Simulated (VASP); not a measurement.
# SnAu: cell size and functional

How much does the relaxed cell of SnAu depend on the functional? The starting structure is a measured crystal structure from the Crystallography Open Database. The first relaxation on each setting starts from this cell expanded by 3 % in volume.

Program: VASP 6.6.1. Level of theory: Kohn-Sham DFT with plane waves and PAW; PBEsol, LDA, PBE, PBEsol + D3(BJ), r2SCAN, r2SCAN + rVV10, vdW-DF-cx and PBEsol + D4. Results are calculated unless marked as measured.

**1. The starting structure**

The structure is hexagonal, space group P6_3/mmc (No. 194). Conventional cell: a = 4.323 Å, b = 4.323 Å, c = 5.523 Å, α = 90.00°, β = 90.00°, γ = 120.00°. Nearest to Au lie 2 Au at 2.76 Å and 6 Sn at 2.85 Å. Sn has 6 Au at 2.85 Å nearest. Farther neighbours are not listed.

Coordinates:

```
Au Sn
1.0
     4.32300    0.00000    0.00000
    -2.16150    3.74383    0.00000
     0.00000    0.00000    5.52300
Au Sn
2 2
Direct
  0.00000 0.00000 0.50000
  0.00000 0.00000 0.00000
  0.66667 0.33333 0.75000
  0.33333 0.66667 0.25000
```

**2. Relaxation with PBEsol**

PBEsol restores the gradient expansion of exchange and is tuned for the cells of solids.

The input, INCAR:

```
SYSTEM = SnAu
PREC = Accurate
ENCUT = 450
EDIFF = 1E-06
NELM = 100
ISMEAR = 1
SIGMA = 0.15
LREAL = .FALSE.
ALGO = Normal
GGA = PS
NBANDS = 31
LORBIT = 11
LWAVE = .FALSE.
LCHARG = .FALSE.
KPAR = 4
IBRION = 2
NSW = 50
ISIF = 3
EDIFFG = -0.004
```

The input, POSCAR:

```
SnAu
1.0
    4.3658047640      0.0000000000      0.0000000000
   -2.1829023820      3.7808978336      0.0000000000
    0.0000000000      0.0000000000      5.5776867249
Au Sn
2 2
Direct
    0.0000000000      0.0000000000      0.5000000000
    0.0000000000      0.0000000000      0.0000000000
    0.6666666667      0.3333333333      0.7500000000
    0.3333333333      0.6666666667      0.2500000000
```

The input, KPOINTS:

```
Automatic mesh
0
Gamma
10 10 6
0 0 0
```

The projector-augmented-wave data sets are Au and Sn_d (PBE family, release 64).

Started as:

```sh
$ mpirun -np 4 vasp_std
```

The log of the run:

```text
[banner, memory and clock lines left out]
running    4 mpi-ranks, on    1 nodes
 distrk:  each k-point on    1 cores,    4 groups
 distr:  one band on    1 cores,    1 groups

 POSCAR found type information on POSCAR AuSn
 POSCAR found :  2 types and       4 ions
|                                                                             |
|               ----> ADVICE to this user running VASP <----                  |
|                                                                             |
|     You enforced a specific xc type in the INCAR file but a different       |
|     [... a line on the potential file left out ...]
|     I HOPE YOU KNOW WHAT YOU ARE DOING!                                     |
|                                                                             |

 LDA part: xc-table for (Slater+PW92), standard interpolation
 POSCAR, INCAR and KPOINTS ok, starting setup
 FFT: planning ... GRIDC
 FFT: planning ... GRID_SOFT
 FFT: planning ... GRID
 WAVECAR not read
 entering main loop
       N       E                     dE             d eps       ncg     rms          rms(c)
DAV:   1     0.475074577700E+03    0.47507E+03   -0.22394E+04  3678   0.209E+03
DAV:   2     0.388173755703E+02   -0.43626E+03   -0.41845E+03  3571   0.577E+02
DAV:   3    -0.163518674395E+02   -0.55169E+02   -0.53734E+02  4007   0.166E+02
DAV:   4    -0.183842029632E+02   -0.20323E+01   -0.20208E+01  3938   0.346E+01
DAV:   5    -0.184463167502E+02   -0.62114E-01   -0.62104E-01  4575   0.631E+00    0.105E+01
DAV:   6    -0.172290380488E+02    0.12173E+01   -0.54975E+00  3780   0.152E+01    0.735E+00
DAV:   7    -0.171743223655E+02    0.54716E-01   -0.26212E-01  3873   0.419E+00    0.400E+00
DAV:   8    -0.171500450146E+02    0.24277E-01   -0.63120E-02  4196   0.232E+00    0.354E-01
DAV:   9    -0.171480298764E+02    0.20151E-02   -0.84586E-03  4236   0.945E-01    0.155E-01
DAV:  10    -0.171479144006E+02    0.11548E-03   -0.15822E-03  4253   0.395E-01    0.411E-02
DAV:  11    -0.171479157007E+02   -0.13001E-05   -0.42285E-05  3940   0.573E-02    0.160E-02
DAV:  12    -0.171479159766E+02   -0.27590E-06   -0.57668E-06  3968   0.252E-02
   1 F= -.17147916E+02 E0= -.17147298E+02  d E =-.171479E+02
[...]
2 F= -.17151509E+02 E0= -.17150866E+02  d E =-.359320E-02
[...]
3 F= -.17157959E+02 E0= -.17157209E+02  d E =-.100428E-01
[...]
4 F= -.17157949E+02 E0= -.17157199E+02  d E =-.100329E-01
[...]
5 F= -.17157952E+02 E0= -.17157201E+02  d E =-.282447E-05
[...]
6 F= -.17157960E+02 E0= -.17157210E+02  d E =-.114207E-04
[...]
7 F= -.17157961E+02 E0= -.17157210E+02  d E =-.116498E-04
 curvature:  -0.29 expect dE=-0.389E-05 dE for cont linesearch -0.123E-05
 ZBRENT: interpolating
 opt :   0.4987  next Energy=   -17.157961 (dE=-0.117E-04)
 bond charge predicted
       N       E                     dE             d eps       ncg     rms          rms(c)
DAV:   1    -0.171579656102E+02   -0.42621E-05   -0.10095E-04  3992   0.109E-01    0.138E-02
DAV:   2    -0.171579607999E+02    0.48103E-05   -0.11871E-05  3878   0.351E-02    0.560E-03
DAV:   3    -0.171579604021E+02    0.39786E-06   -0.77868E-07  1750   0.102E-02
   8 F= -.17157960E+02 E0= -.17157210E+02  d E =-.115075E-04
 curvature:  -0.08 expect dE=-0.447E-06 dE for cont linesearch -0.134E-06
 trial: gam= 0.00000 g(F)=  0.487E-48 g(S)=  0.594E-05 ort =-0.101E-04 (trialstep = 0.832E+00)
 search vector abs. value=  0.594E-05
 reached required accuracy - stopping structural energy minimisation
```

It took 56 s on 4 MPI ranks of Intel Xeon 6975P-C (Granite Rapids), shared host; peak memory 1 GiB; 3.7 min of CPU time.

The logs omit lines about the potential files and the build; timing stands in the text.

OUTCAR, selected parts (step 2):

```text
ion  position               nearest neighbor table
   1  0.000  0.000  0.500-   2 2.79   2 2.79   4 2.88   3 2.88   3 2.88   4 2.88   3 2.88   4 2.88

  LATTYP: Found a hexagonal cell.
 ALAT       =     4.3658047640
 C/A-ratio  =     1.2775850104

 Subroutine GETGRP returns: Found 24 space group operations
 (whereof 12 operations were pure point group operations)

The static configuration has the point symmetry D_3d.
 The point group associated with its full space group is D_6h.

 Found     56 irreducible k-points:

   k-points           NKPTS =     56   k-points in BZ     NKDIM =     56   number of bands    NBANDS=     31

   dimension x,y,z NGX =    30 NGY =   30 NGZ =   40
   dimension x,y,z NGXF=    60 NGYF=   60 NGZF=   80

   ENCUT  =  450.0 eV  33.07 Ry    5.75 a.u.   7.55  7.55  9.65*2*pi/ulx,y,z

   NELECT =      50.0000    total number of electrons

 k-points in reciprocal lattice and weights: Automatic mesh
   0.00000000  0.00000000  0.00000000       0.002
   0.10000000  0.00000000  0.00000000       0.010
   0.20000000  0.00000000  0.00000000       0.010
   0.30000000  0.00000000  0.00000000       0.010
   0.40000000 -0.00000000  0.00000000       0.010
   0.50000000  0.00000000  0.00000000       0.005
   0.10000000  0.10000000  0.00000000       0.010
   0.20000000  0.10000000  0.00000000       0.020
   0.30000000  0.10000000  0.00000000       0.020
[...]
0.40000000  0.20000000  0.50000000       0.010
   0.30000000  0.30000000  0.50000000       0.010

 average (electrostatic) potential at core
       1 -65.8296       2 -65.8296       3 -98.5437       4 -98.5437

 E-fermi :   8.3351

 k-point     1 :       0.0000    0.0000    0.0000
  band No.  band energies     occupation
    ...
     19       3.6409      2.00000
     20       3.6409      2.00000
     21       4.5975      2.00000
     22       4.5975      2.00000
     23       7.4768      2.00000
     24       9.2311     -0.00000
     25       9.2311     -0.00000
     26      11.2035     -0.00000
     27      11.2938     -0.00000
     28      11.6639      0.00000
    ...

 k-point     2 :       0.1000    0.0000    0.0000
  band No.  band energies     occupation
    ...
     20       3.6605      2.00000
     21       4.5898      2.00000
     22       4.5981      2.00000
     23       7.4492      2.00000
     24       8.0541      2.02355
     25       8.8452     -0.00002
     26      10.4487     -0.00000
     27      11.9309      0.00000
     28      12.1299      0.00000
     29      12.4126      0.00000
    ...

 k-point     3 :       0.2000    0.0000    0.0000
  band No.  band energies     occupation
    ...
     21       4.5711      2.00000
     22       4.6001      2.00000
     23       6.3857      2.00000
     24       7.3587      2.00000
     25       8.0697      2.03126
     26       9.6241     -0.00000
     27      11.7049      0.00000
     28      12.3952      0.00000
     29      12.7406      0.00000
     30      13.2343      0.00000
    ...

  Total       -0.0156771     -0.0156771     -0.0008813      0.0000000      0.0000000      0.0000000
  in kB       -0.2783652     -0.2783652     -0.0156483      0.0000000      0.0000000      0.0000000
  external PRESSURE =      -0.1907929 kB  Pullay stress =       0.0000000 kB

  energy-cutoff  :      450.00
  volume of cell :       90.23
      direct lattice vectors                 reciprocal lattice vectors
     4.337338512 -0.000000000 -0.000000000     0.230556134  0.133111646  0.000000000
    -2.168669256  3.756245336  0.000000000     0.000000000  0.266223292  0.000000000
    -0.000000000 -0.000000000  5.538403132     0.000000000  0.000000000  0.180557460

 POSITION                                       TOTAL-FORCE (eV/Angst)
 -----------------------------------------------------------------------------------
      4.33734     -0.00000      2.76920         0.000000      0.000000     -0.000000
      4.33734     -0.00000     -0.00000         0.000000     -0.000000     -0.000000
      2.16867      1.25208      4.15380        -0.000000     -0.000000     -0.000000
     -0.00000      2.50416      1.38460        -0.000000      0.000000      0.000000
 -----------------------------------------------------------------------------------
    total drift:                               -0.000000      0.000000     -0.000000

  FREE ENERGIE OF THE ION-ELECTRON SYSTEM (eV)
  ---------------------------------------------------
  free  energy   TOTEN  =       -17.1579604021 eV

  energy  without entropy=      -17.1557085180  energy(sigma->0) =      -17.15720977

 reached required accuracy - stopping structural energy minimisation

 total charge
# of ion       s       p       d       tot
------------------------------------------
    1        0.644   0.418   8.684   9.746
    2        0.644   0.418   8.684   9.746
    3        1.205   0.984  10.009  12.198
    4        1.205   0.984  10.009  12.198
--------------------------------------------------
tot          3.699   2.803  37.386  43.889

[... 3 further parts left out ...]
```

The PAW data sets were made with PBE, which is usual practice but a small mismatch for other functionals. The run keeps the 24 symmetry operations of its start, so it cannot find a distortion of lower symmetry.

With PBEsol the relaxed cell holds 22.558 Å³ an atom, +0.95 % against the measured cell, with a = 4.337 Å and c = 5.538 Å.

**3. Relaxation with LDA**

LDA, the lowest rung, knows the local density alone. This run starts from the cell of an earlier relaxation, which isn't shown; the restart sets up the plane waves anew.

INCAR: that of step 2 with these lines changed.

```diff
@@ -9,3 +9,3 @@
 ALGO = Normal
-GGA = PS
+GGA = CA
 NBANDS = 31
```

The input, POSCAR:

```
SnAu
1.0
    4.2995714543      0.0000000000      0.0000000000
   -2.1497857272      3.7235381048      0.0000000000
    0.0000000000      0.0000000000      5.5014669062
Au Sn
2 2
Direct
    0.0000000000      0.0000000000      0.5000000000
    0.0000000000      0.0000000000      0.0000000000
    0.6666666667      0.3333333333      0.7500000000
    0.3333333333      0.6666666667      0.2500000000
```

KPOINTS is that of step 2.

The projector-augmented-wave data sets are Au and Sn_d (LDA family, release 64).

Started as:

```sh
$ mpirun -np 4 vasp_std
```

The log of the run:

```text
[banner, memory and clock lines left out]
running    4 mpi-ranks, on    1 nodes
[...]
LDA part: xc-table for (Slater(with rela. corr.)+CA(PZ))
 , standard interpolation
 POSCAR, INCAR and KPOINTS ok, starting setup
[...]
entering main loop
       N       E                     dE             d eps       ncg     rms          rms(c)
DAV:   1     0.473936837652E+03    0.47394E+03   -0.22443E+04  3690   0.212E+03
DAV:   2     0.374359146131E+02   -0.43650E+03   -0.41964E+03  3586   0.570E+02
DAV:   3    -0.179299013613E+02   -0.55366E+02   -0.53948E+02  3983   0.168E+02
DAV:   4    -0.199016058179E+02   -0.19717E+01   -0.19601E+01  3923   0.344E+01
[...]
DAV:  10    -0.186651578282E+02    0.11822E-03   -0.13981E-03  4290   0.372E-01    0.432E-02
DAV:  11    -0.186651568163E+02    0.10119E-05   -0.47738E-05  4066   0.676E-02    0.161E-02
DAV:  12    -0.186651561994E+02    0.61683E-06   -0.44706E-06  3797   0.223E-02
   1 F= -.18665156E+02 E0= -.18664424E+02  d E =-.186652E+02
[...]
DAV:   2    -0.186651624062E+02    0.97886E-04   -0.24902E-04  4025   0.162E-01    0.261E-02
DAV:   3    -0.186651525819E+02    0.98242E-05   -0.19470E-05  4346   0.486E-02    0.147E-02
DAV:   4    -0.186651500744E+02    0.25075E-05   -0.67053E-06  4460   0.298E-02    0.210E-03
DAV:   5    -0.186651499562E+02    0.11823E-06   -0.72963E-07  1956   0.986E-03
   2 F= -.18665150E+02 E0= -.18664422E+02  d E =0.624323E-05
 trial-energy change:    0.000006  1 .order    0.000004   -0.000005    0.000013
 step:   0.3025(harm=  0.3025)  dis= 0.00000  next Energy=   -18.665157 (dE=-0.831E-06)
[...]
N       E                     dE             d eps       ncg     rms          rms(c)
DAV:   1    -0.186652095854E+02   -0.59511E-04   -0.10607E-03  4152   0.368E-01    0.441E-02
DAV:   2    -0.186651615108E+02    0.48075E-04   -0.12294E-04  3962   0.114E-01    0.184E-02
DAV:   3    -0.186651566649E+02    0.48460E-05   -0.95018E-06  4094   0.340E-02    0.103E-02
DAV:   4    -0.186651553941E+02    0.12707E-05   -0.31209E-06  3038   0.210E-02    0.164E-03
DAV:   5    -0.186651553511E+02    0.43069E-07   -0.46109E-07  1855   0.785E-03
   3 F= -.18665155E+02 E0= -.18664425E+02  d E =0.848375E-06
[...]
reached required accuracy - stopping structural energy minimisation
```

The job ended after 24 s (4 MPI ranks; peak memory 0.9 GiB; 91 s of CPU time).

OUTCAR, selected parts (step 3):

```text
  Total        0.0067002      0.0067002      0.0074516     -0.0000000      0.0000000      0.0000000
  in kB        0.1218969      0.1218969      0.1355682     -0.0000000      0.0000000      0.0000000
  external PRESSURE =       0.1264540 kB  Pullay stress =       0.0000000 kB

 POSITION                                       TOTAL-FORCE (eV/Angst)
 -----------------------------------------------------------------------------------
     -2.14971      3.72341      2.75057        -0.000000     -0.000000      0.000000
     -2.14971      3.72341      0.00000        -0.000000     -0.000000      0.000000
      2.14971      1.24114      4.12585         0.000000     -0.000000      0.000000
     -0.00000      2.48227      1.37528        -0.000000      0.000000     -0.000000
 -----------------------------------------------------------------------------------
    total drift:                               -0.000000      0.000000     -0.000000

  FREE ENERGIE OF THE ION-ELECTRON SYSTEM (eV)
  ---------------------------------------------------
  free  energy   TOTEN  =       -18.6651553511 eV

  energy  without entropy=      -18.6629638556  energy(sigma->0) =      -18.66442485

[... 2 parts as in an earlier step ...]

[... 2 further parts left out ...]
[key lines of the parts left out:]
E-fermi :   8.6059
```

With LDA the relaxed cell holds 22.016 Å³ an atom, -1.48 % against the measured cell, with a = 4.299 Å and c = 5.501 Å. That is -2.40 % from PBEsol.

**4. Relaxation with PBE**

PBE, the usual starting point, adds the gradient of the density. This run starts from the cell of an earlier relaxation, which isn't shown; the restart sets up the plane waves anew.

INCAR: that of step 3 with these lines changed.

```diff
@@ -9,3 +9,3 @@
 ALGO = Normal
-GGA = CA
+GGA = PE
 NBANDS = 31
```

The input, POSCAR:

```
SnAu
1.0
    4.4154127890      0.0000000000      0.0000000000
   -2.2077063945      3.8238596435      0.0000000000
    0.0000000000      0.0000000000      5.6588578958
Au Sn
2 2
Direct
    0.0000000000      0.0000000000      0.5000000000
    0.0000000000      0.0000000000      0.0000000000
    0.6666666667      0.3333333333      0.7500000000
    0.3333333333      0.6666666667      0.2500000000
```

KPOINTS is that of step 3.

The projector-augmented-wave data sets are Au and Sn_d (PBE family, release 64).

Started as:

```sh
$ mpirun -np 4 vasp_std
```

The log of the run:

```text
[banner, memory and clock lines left out]
running    4 mpi-ranks, on    1 nodes
[...]
LDA part: xc-table for (Slater+PW92), standard interpolation
 POSCAR, INCAR and KPOINTS ok, starting setup
[...]
entering main loop
       N       E                     dE             d eps       ncg     rms          rms(c)
DAV:   1     0.479864253518E+03    0.47986E+03   -0.22501E+04  3697   0.208E+03
DAV:   2     0.407787412500E+02   -0.43909E+03   -0.42102E+03  3614   0.573E+02
DAV:   3    -0.138284146927E+02   -0.54607E+02   -0.53276E+02  3936   0.165E+02
DAV:   4    -0.158467885658E+02   -0.20184E+01   -0.20120E+01  3993   0.345E+01
[...]
DAV:  11    -0.148805703618E+02   -0.12786E-04   -0.45241E-05  3907   0.571E-02    0.120E-02
DAV:  12    -0.148805717463E+02   -0.13845E-05   -0.69367E-06  3947   0.257E-02    0.295E-03
DAV:  13    -0.148805720323E+02   -0.28599E-06   -0.98936E-07  2562   0.716E-03
   1 F= -.14880572E+02 E0= -.14880477E+02  d E =-.148806E+02
[...]
reached required accuracy - stopping structural energy minimisation
```

Wall time 13 s (4 MPI ranks); peak memory 1 GiB.

Parts of OUTCAR (step 4):

```text
  Total        0.0044609      0.0044609      0.0114300      0.0000000      0.0000000     -0.0000000
  in kB        0.0748055      0.0748055      0.1916696      0.0000000      0.0000000     -0.0000000
  external PRESSURE =       0.1137602 kB  Pullay stress =       0.0000000 kB

 POSITION                                       TOTAL-FORCE (eV/Angst)
 -----------------------------------------------------------------------------------
      0.00000      0.00000      2.82943        -0.000000      0.000000     -0.000000
      0.00000      0.00000      0.00000        -0.000000      0.000000     -0.000000
      2.20771      1.27462      4.24414         0.000000     -0.000000      0.000000
     -0.00000      2.54924      1.41471         0.000000      0.000000     -0.000000
 -----------------------------------------------------------------------------------
    total drift:                                0.000000     -0.000000      0.000000

  FREE ENERGIE OF THE ION-ELECTRON SYSTEM (eV)
  ---------------------------------------------------
  free  energy   TOTEN  =       -14.8805720323 eV

  energy  without entropy=      -14.8802878061  energy(sigma->0) =      -14.88047729

[... 2 parts as in an earlier step ...]

[... 2 further parts left out ...]
[key lines of the parts left out:]
E-fermi :   7.7569
```

With PBE the relaxed cell holds 23.886 Å³ an atom, +6.89 % against the measured cell, with a = 4.415 Å and c = 5.659 Å. That is +5.89 % from PBEsol.

(Part 1 of 2 ends here.)

[Lines on the potential files, build, host, timing and source positions are cut from VASP's logs without a mark.]

[Logs are printed without paths, hosts, clocks, repeated set-up lines and the standing remarks that a program may print on its own settings, such as how far it seeks lower states.]

[Hosts, paths, dates, database ids (printed as entryN), source tags and the programs' standing remarks are cut or masked in the printed files.]
